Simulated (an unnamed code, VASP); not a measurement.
# Cross-check of WS2 (Tungstenite) between VASP and the unnamed code

One calculation is typed for both programs; each brings its own data sets and cutoff. How far apart do they land? The cell is taken from a series of runs on this material, whose earlier steps may have relaxed, scaled, displaced or heated it; both programs get it as it stands.

Main program and level: unnamed code; plane waves, with VASP 6.6.1 beside it; single point at PBE.

## Step 1: The starting structure

It takes space group P6_3/mmc (No. 194, hexagonal). The conventional cell has a = 3.153 Å, b = 3.153 Å, c = 12.323 Å, α = 90.00°, β = 90.00°, γ = 120.00°. W has 6 S at 2.40 Å nearest. S has 3 W at 2.40 Å nearest. Farther neighbours and most contacts between anions are not listed.

## Step 2: unnamed code: single point, PBE

The unnamed code runs on its default PAW (the set named soft_2) files.

A single point gives forces, pressure and levels at one fixed geometry, so differences don't come from the geometry; what else differs is listed under the comparison.

Contents of input.yaml:

```yaml
crystal:
  lattice:
    - [3.1532, 0.0, 0.0]
    - [-1.5766, 2.7307513032, 0.0]
    - [0.0, 0.0, 12.323]
  atoms:
    - { symbol: W, position: [0.3333333333, 0.6666666667, 0.25] }
    - { symbol: W, position: [0.6666666667, 0.3333333333, 0.75] }
    - { symbol: S, position: [0.3333333333, 0.6666666667, 0.6225] }
    - { symbol: S, position: [0.6666666667, 0.3333333333, 0.1225] }
    - { symbol: S, position: [0.3333333333, 0.6666666667, 0.8775] }
    - { symbol: S, position: [0.6666666667, 0.3333333333, 0.3775] }
hamiltonian:
  xc: pbe
  pseudopotentials: { kind: paw }
kpoints:
  mp_grid: { grid: [8, 8, 2] }
scf:
  occupations: { method: fermi_dirac, width: 0.05 }
  n_extra_bands: 5
output:
  forces: true
  stress: true
  eigenvalues: true
```

The run is started by

```bash
$ dft run input.yaml --threads 4 --pin off --max-ram 9216MiB --backend cpu --events-out ev --progress --plain --runs-dir out
```

Numbers of over 12 decimals in the logs are rounded to 6 here.

The log of the run:

```text
scf.n_extra_bands = 5 over 26 filled bands (N_el = 52.0): the run solves 31 bands
Engine: dft, aarch64-unknown-linux-gnu
Pseudopotentials: kind: paw
Pseudopotential: W, paw, valence charge 14, recommended cutoff 420 eV (normal), W.paw
Pseudopotential: S, paw, valence charge 6, recommended cutoff 420 eV (normal), S.paw
Functional definition: PBE
  parameter kappa = 0.804
  parameter beta = 0.066725
  exchange = pbe_x(kappa = kappa, mu = beta*pi^2/3)
  correlation = pbe_c(beta = beta)
Crystal: 6 atoms, lattice volume = 106.108 Å³
Basis set: ecut = 420 eV, 2057 PW (Γ), exchange–correlation on 48×48×180 points (8 copies of the dense FFT grid, shifted against one another)
Bands: 31, of which v1, the nominal top of the filled ones, is band 26 counted from 1 (25 counted from 0)
Symmetry: 24 space group operations
Space group: P63/mmc (ITA 194), of the structure as read, at distance tolerance 4.7e-5 Å
k-points: 20 of 128
Non-local potential: W, projectors of the file, l = 0: 3, l = 1: 2, l = 2: 2, l = 3: 1
Non-local potential: S, projectors of the file, l = 0: 2, l = 1: 2, l = 2: 2
PAW form: soft (Blöchl's): semilocal exchange-correlation on the pseudo side does not see the compensation charge
PAW one-centre angular grid: W, 590 points (default); XC on 64 Gauss nodes
PAW one-centre angular grid: S, 110 points (default); XC on 64 Gauss nodes
Initial density: superposition of atomic densities (neutral atoms: chi_scale 0, normalization atom), corrected by the library's trained network
Initial wavefunctions: pseudopotential atomic-orbital guess
Functional: x = pbe(κ = 0.804, μ = 0.219515), c = pbe(β = 0.066725)
SCF iter   1: F=—  HF=-24382.733747 eV  |F-HF|=—  |Δ(HF+E_count)|=         —  Δρ=5.19e-3  dr2=1.33e-2  ethr=1.77e-3  ⟨swp⟩=6.1  Hψ=2873  notcnv=0
preconditioner: auto → Resta (q_TF=auto, 2.423 Å⁻¹)  ε∞=7.8  [insulator: Δε(μ)=1.124 eV  Ē_g=8.319 eV  σ=0.050 eV  W_gap=1.00  n_scr=26 (ndim 8)  ℏωp=21.6 eV  f_vac=0.016  D(μ)=0.00/eV (n_scr^D=0)  ε∞_Penn≈7.8]
SCF iter   2: F=—  HF=-24382.738526 eV  |F-HF|=—  |Δ(HF+E_count)|=   4.78e-3  Δρ=2.83e-3  dr2=2.32e-3  ethr=2.55e-5  ⟨swp⟩=2.0  Hψ=1027  notcnv=0  defer=1
SCF iter   3: F=—  HF=-24382.742480 eV  |F-HF|=—  |Δ(HF+E_count)|=   3.95e-3  Δρ=1.08e-3  dr2=4.14e-4  ethr=4.47e-6  ⟨swp⟩=2.5  Hψ=959  notcnv=0  defer=1
SCF iter   4: F=—  HF=-24382.743150 eV  |F-HF|=—  |Δ(HF+E_count)|=   6.70e-4  Δρ=7.24e-5  dr2=8.94e-6  ethr=7.97e-7  ⟨swp⟩=2.0  Hψ=949  notcnv=0  defer=1
SCF iter   5: F=—  HF=-24382.743294 eV  |F-HF|=—  |Δ(HF+E_count)|=   1.44e-4  Δρ=1.90e-5  dr2=4.54e-7  ethr=1.72e-8  ⟨swp⟩=2.0  Hψ=905  notcnv=0  defer=1
SCF iter   6: F=-24382.743294 eV  HF=-24382.743294 eV  |F-HF|=3.40e-8  |Δ(HF+E_count)|=   2.14e-7  Δρ=5.64e-6  dr2=4.83e-8  ethr=1.92e-10  ⟨swp⟩=7.2  Hψ=2941  notcnv=0
SCF 1 converged in 6 iterations: F = -24382.743294 eV  dr2 = 4.83e-8
  greatest PAW one-centre occupation: 1.000 electrons in one spin orbital (limit 2), on the W atom at site 1 (counted from 0), in its partial waves of l = 0
SCF converged after 6 iterations
Free energy (F): -24382.743294 eV
Harris-Foulkes:  -24382.743294 eV  (|F-HF|=3.40e-8)
Internal energy: -24382.743294 eV  (E = F + TS)
E sigma→0 (E₀):  -24382.743294 eV
Entropy (-TS):   -0.000001 eV (-0.000 meV/atom)
Fermi energy:    12.272901 eV
--- Per-component energies (eV) ---
  E_band       = -370.211271
  E_kinetic    = 1334.907162
  E_local      = -3493.835222  (includes V_loc(G=0)·N_el)
  E_nonlocal   = 114.808992
  E_hartree    = 1387.801271
  E_xc         = -925.295561
  E_vxc        = -831.406990  (∫ρ·V_xc dr)
  E_paw        = -19526.364869  (= ΣΔE_a)
  E_vpaw       = -270.293094  (= ΣTr[D̂ρ^β])
  E_aug_tail   = -0.000124  (compensation charges beyond the density's cutoff)
  E_ewald      = -3274.764942
  E_smearing   = -0.000001  (= −TS)
  E_closure    = 0.000000  (closes the sum)
  Σ components = -24382.743294   (vs F -24382.743294, Δ=0.00e0)
--- Forces (eV/Å), atoms counted from 1 ---
  atom   1  W      0.00000000    -0.00000000    -0.00000000
  atom   2  W     -0.00000000     0.00000000     0.00000000
  atom   3  S      0.00000000    -0.00000000    -0.11231196
  atom   4  S      0.00000000     0.00000000    -0.11231196
  atom   5  S     -0.00000000    -0.00000000     0.11231196
  atom   6  S     -0.00000000     0.00000000     0.11231196
  max |Σ_I F_I| component: 2.78e-17 eV/Å
--- Stress (GPa, compression-positive) ---
        4.380170       0.000000      -0.000000
        0.000000       4.380170       0.000000
       -0.000000       0.000000       4.350122
  P = ⅓ Tr σ = 4.3702 GPa (43.702 kbar)
--- Band table (eV; the first three rows and the last of 20) ---
  k-point 0: bands = [... 22 lower, 9.5826, 10.2601, 10.5466, 11.7728, 14.0830, 14.0830, 14.0935, 14.0935, ... 1 higher]
  k-point 1: bands = [... 22 lower, 9.5558, 9.5558, 11.4547, 11.4547, 14.0756, 14.0756, 14.0756, 14.0756, ... 1 higher]
  k-point 2: bands = [... 22 lower, 9.5452, 10.4270, 10.5573, 11.2765, 13.6350, 13.9005, 13.9272, 14.0364, ... 1 higher]
  k-point 19: bands = [... 22 lower, 8.7688, 8.7688, 10.9432, 10.9432, 13.3401, 13.3401, 14.4512, 14.4512, ... 1 higher]
```

Run time: 0.87 s. Hardware: 4 threads of Arm Neoverse V2, shared host; peak memory 0.42 GiB.

The run ends at a pressure of 4.37 GPa, with forces up to 0.11 eV/Å.

## Step 3: VASP: single point, PBE

The same cell, functional, mesh and smearing now go to VASP, with its own data sets and cutoff.

Lines of VASP's logs that name or quote its potential files are left out.

Contents of INCAR:

```
SYSTEM = WS2
PREC = Accurate
ENCUT = 400
EDIFF = 1E-06
NELM = 100
ISMEAR = -1
SIGMA = 0.05
LREAL = .FALSE.
ALGO = Normal
GGA = PE
NBANDS = 24
LASPH = .TRUE.
LORBIT = 11
LWAVE = .FALSE.
LCHARG = .FALSE.
KPAR = 2
ISIF = 2
```

Contents of POSCAR:

```
WS2
1.0
    3.1532000000      0.0000000000      0.0000000000
   -1.5766000000      2.7307513032      0.0000000000
    0.0000000000      0.0000000000     12.3230000000
W S
2 4
Direct
    0.3333333333      0.6666666667      0.2500000000
    0.6666666667      0.3333333333      0.7500000000
    0.3333333333      0.6666666667      0.6225000000
    0.6666666667      0.3333333333      0.1225000000
    0.3333333333      0.6666666667      0.8775000000
    0.6666666667      0.3333333333      0.3775000000
```

Contents of KPOINTS:

```
Automatic mesh
0
Gamma
8 8 2
0 0 0
```

Potentials, in the order of the species: W and S (PBE family, release 64).

The run is started by

```bash
$ mpirun -np 2 vasp_std
```

The log of the run:

```text
[banner, memory and clock lines left out]
running    2 mpi-ranks, on    1 nodes
 distrk:  each k-point on    1 cores,    2 groups
 distr:  one band on    1 cores,    1 groups

 POSCAR found type information on POSCAR W S
 POSCAR found :  2 types and       6 ions
 LDA part: xc-table for (Slater+PW92), standard interpolation
 POSCAR, INCAR and KPOINTS ok, starting setup
 FFT: planning ... GRIDC
 FFT: planning ... GRID_SOFT
 FFT: planning ... GRID
 WAVECAR not read
 entering main loop
       N       E                     dE             d eps       ncg     rms          rms(c)
DAV:   1     0.159597458266E+03    0.15960E+03   -0.14038E+04   960   0.108E+03
DAV:   2    -0.376874915045E+02   -0.19728E+03   -0.18852E+03  1344   0.253E+02
DAV:   3    -0.498870568789E+02   -0.12200E+02   -0.12113E+02  1288   0.626E+01
DAV:   4    -0.501368793579E+02   -0.24982E+00   -0.24890E+00  1288   0.981E+00
DAV:   5    -0.501438178284E+02   -0.69385E-02   -0.69325E-02  1296   0.147E+00    0.403E+01
DAV:   6    -0.477444228592E+02    0.23994E+01   -0.11009E+01  1392   0.164E+01    0.183E+01
DAV:   7    -0.474581749187E+02    0.28625E+00   -0.34596E+00  1272   0.106E+01    0.903E+00
DAV:   8    -0.473322804690E+02    0.12589E+00   -0.45589E-01  1368   0.426E+00    0.141E+00
DAV:   9    -0.473278883585E+02    0.43921E-02   -0.66917E-02  1296   0.142E+00    0.569E-01
DAV:  10    -0.473262555777E+02    0.16328E-02   -0.15666E-02  1376   0.710E-01    0.342E-01
DAV:  11    -0.473262374368E+02    0.18141E-04   -0.18055E-03  1320   0.257E-01    0.106E-01
DAV:  12    -0.473262518394E+02   -0.14403E-04   -0.40924E-04  1320   0.125E-01    0.556E-02
DAV:  13    -0.473262596890E+02   -0.78496E-05   -0.29304E-05  1280   0.315E-02    0.173E-02
DAV:  14    -0.473262592534E+02    0.43563E-06   -0.17778E-06  1008   0.758E-03
   1 F= -.47326259E+02 E0= -.47326259E+02  d E =-.714701E-06
```

Parts of OUTCAR (step 3):

```text
ion  position               nearest neighbor table
   1  0.333  0.667  0.250-   4 2.40   6 2.40   4 2.40   6 2.40   4 2.40   6 2.40
   2  0.667  0.333  0.750-   3 2.40   5 2.40   3 2.40   5 2.40   3 2.40   5 2.40
   3  0.333  0.667  0.623-   2 2.40   2 2.40   2 2.40
   4  0.667  0.333  0.123-   1 2.40   1 2.40   1 2.40
   5  0.333  0.667  0.877-   2 2.40   2 2.40   2 2.40
   6  0.667  0.333  0.377-   1 2.40   1 2.40   1 2.40

  LATTYP: Found a hexagonal cell.
 ALAT       =     3.1532000000
 C/A-ratio  =     3.9080933655

 Subroutine GETGRP returns: Found 24 space group operations
 (whereof 12 operations were pure point group operations)

The static configuration has the point symmetry D_3d.
 The point group associated with its full space group is D_6h.

 Found     20 irreducible k-points:

   k-points           NKPTS =     20   k-points in BZ     NKDIM =     20   number of bands    NBANDS=     24

   dimension x,y,z NGX =    24 NGY =   24 NGZ =   80
   dimension x,y,z NGXF=    48 NGYF=   48 NGZF=  160

   ENCUT  =  400.0 eV  29.40 Ry    5.42 a.u.   5.14  5.14 20.10*2*pi/ulx,y,z

   NELECT =      36.0000    total number of electrons

 k-points in reciprocal lattice and weights: Automatic mesh
   0.00000000  0.00000000  0.00000000       0.008
   0.12500000 -0.00000000  0.00000000       0.047
   0.25000000 -0.00000000  0.00000000       0.047
   0.37500000 -0.00000000  0.00000000       0.047
   0.50000000 -0.00000000  0.00000000       0.023
   0.12500000  0.12500000  0.00000000       0.047
   0.25000000  0.12500000  0.00000000       0.094
   0.37500000  0.12500000  0.00000000       0.094
   0.25000000  0.25000000  0.00000000       0.047
[...]
0.25000000  0.25000000  0.50000000       0.047
   0.37500000  0.25000000  0.50000000       0.047

 average (electrostatic) potential at core
       1 -39.8907       2 -39.8907       3 -85.6957       4 -85.6957       5 -85.6957
       6 -85.6957

 E-fermi :   6.8988

 k-point     1 :       0.0000    0.0000    0.0000
  band No.  band energies     occupation
    ...
     14       4.2349      2.00000
     15       4.2349      2.00000
     16       4.9084      2.00000
     17       5.1781      2.00000
     18       6.3873      1.99993
     19       8.7278      0.00000
     20       8.7282      0.00000
     21       8.7407      0.00000
     22       8.7415      0.00000
     23       8.7759      0.00000
    ...

 k-point     2 :       0.1250   -0.0000    0.0000
  band No.  band energies     occupation
    ...
     14       3.8534      2.00000
     15       4.1931      2.00000
     16       5.0669      2.00000
     17       5.1879      2.00000
     18       5.8972      2.00000
     19       8.2778      0.00000
     20       8.5406      0.00000
     21       8.5702      0.00000
     22       8.6741      0.00000
     23       8.7370      0.00000
    ...

 k-point     3 :       0.2500   -0.0000    0.0000
  band No.  band energies     occupation
    ...
     14       3.7866      2.00000
     15       3.8543      2.00000
     16       4.5272      2.00000
     17       4.7782      2.00000
     18       4.9178      2.00000
     19       7.7610      0.00000
     20       8.2551      0.00000
     21       8.4796      0.00000
     22       8.7001      0.00000
     23       8.8334      0.00000
    ...

  Total        2.4294313      2.4294313      2.4935912     -0.0000000      0.0000000      0.0000000
  in kB       36.6830211     36.6830211     37.6517989     -0.0000000      0.0000000      0.0000000
  external PRESSURE =      37.0059470 kB  Pullay stress =       0.0000000 kB

  energy-cutoff  :      400.00
  volume of cell :      106.11
      direct lattice vectors                 reciprocal lattice vectors
     3.153200000  0.000000000  0.000000000     0.317138145  0.183099794  0.000000000
    -1.576600000  2.730751303  0.000000000     0.000000000  0.366199587  0.000000000
     0.000000000  0.000000000 12.323000000     0.000000000  0.000000000  0.081149071

 POSITION                                       TOTAL-FORCE (eV/Angst)
 -----------------------------------------------------------------------------------
     -0.00000      1.82050      3.08075         0.000000     -0.000000      0.000000
      1.57660      0.91025      9.24225        -0.000000      0.000000      0.000000
     -0.00000      1.82050      7.67107        -0.000000     -0.000000     -0.057972
      1.57660      0.91025      1.50957         0.000000      0.000000     -0.057972
     -0.00000      1.82050     10.81343        -0.000000      0.000000      0.057972
      1.57660      0.91025      4.65193         0.000000     -0.000000      0.057972
 -----------------------------------------------------------------------------------
    total drift:                               -0.000000      0.000000     -0.000000

  FREE ENERGIE OF THE ION-ELECTRON SYSTEM (eV)
  ---------------------------------------------------
  free  energy   TOTEN  =       -47.3262592534 eV

  energy  without entropy=      -47.3262585387  energy(sigma->0) =      -47.32625890

 total charge
# of ion       s       p       d       tot
------------------------------------------
    1        0.570   0.722   4.273   5.565
    2        0.570   0.722   4.273   5.565
    3        1.361   2.363   0.000   3.724
    4        1.361   2.363   0.000   3.724
    5        1.361   2.363   0.000   3.724
    6        1.361   2.363   0.000   3.724
--------------------------------------------------
tot          6.584  10.897   8.545  26.026

[... 3 further parts left out ...]
```

This run has no spin polarisation, so a moment on W, if there is one, isn't seen. The data set W keeps the semicore shell frozen, which is cheaper and a little less accurate.

## Step 4: Side by side

Known differences besides the potentials themselves: the data sets hold 52 valence electrons in the unnamed code (default PAW (the set named soft_2) files) and 36 in VASP; the cutoff is 420 eV in the unnamed code and 400 eV in VASP. Total energies have different zeros and are not compared.

Both answers:

```
              quantity  unnamed  VASP  difference
        pressure (GPa)    4.37   3.70       +0.67
gap on the k mesh (eV)   1.129  1.152      -0.022
```

Forces (eV/Å; atoms numbered as in POSCAR):

```
atom       unnamed x, y, z          VASP x, y, z
  W1   0.000, 0.000, 0.000   0.000, 0.000, 0.000
  W2   0.000, 0.000, 0.000   0.000, 0.000, 0.000
  S3  0.000, 0.000, -0.112  0.000, 0.000, -0.058
  S4  0.000, 0.000, -0.112  0.000, 0.000, -0.058
  S5   0.000, 0.000, 0.112   0.000, 0.000, 0.058
  S6   0.000, 0.000, 0.112   0.000, 0.000, 0.058
```

The forces differ by 26 meV/Å r.m.s., which is 93.7 % of the r.m.s. force of 0.03 eV/Å (both taken over all components). A gap on the mesh is an upper bound, since the band edges may lie between its points; neither run holds spin-orbit coupling, which can move the band edges of a compound of W.

## Step 5: Other set-ups

Further runs change the set-up of one program: the unnamed code's method, potentials or start, or VASP's data sets, cutoff or form of LDA. The table gives the unnamed code less VASP for each quantity, since a change that brings one quantity closer may part another.

```
                                                            run  r.m.s. force difference (meV/Å)  pressure (GPa)  gap on the k mesh (eV)
                                                       as above                               26            0.67                  -0.022
VASP with the data sets W_sv_GW and S_GW and a cutoff of 520 eV                              5.2            0.45                  3.2e-4
       VASP with the data sets W and S_h and a cutoff of 650 eV                               16            0.43                  -0.016
```

## Step 6: Summary of results

| Item | Value |
| --- | --- |
| r.m.s. force difference (single point, PBE) | 26 meV/Å |
| difference in pressure (single point, PBE) | 0.67 GPa |

In words: The r.m.s. force difference is 26 meV/Å (single point, PBE), beyond the 12 meV/Å picked in this series as the mark of a large difference. Single point, PBE, VASP with the data sets W_sv_GW and S_GW and a cutoff of 520 eV: r.m.s. force difference goes from 26 to 5.2 meV/Å; the difference in pressure goes from 0.67 to 0.45 GPa; the difference in gap on the k mesh goes from -0.022 to 3.2e-4 eV. Single point, PBE, VASP with the data sets W and S_h and a cutoff of 650 eV: r.m.s. force difference goes from 26 to 16 meV/Å; the difference in pressure goes from 0.67 to 0.43 GPa; the difference in gap on the k mesh goes from -0.022 to -0.016 eV. Such differences can come from data sets, numerical settings and the points named under the comparisons, not from the functional's error against experiment.

[Lines on the potential files, build, host, timing and source positions are cut from VASP's logs without a mark.]

[Logs are printed without paths, hosts, clocks, repeated set-up lines and the standing remarks that a program may print on its own settings, such as how far it seeks lower states.]

[Hosts, paths, dates, database ids (printed as entryN), source tags and the programs' standing remarks are cut or masked in the printed files.]
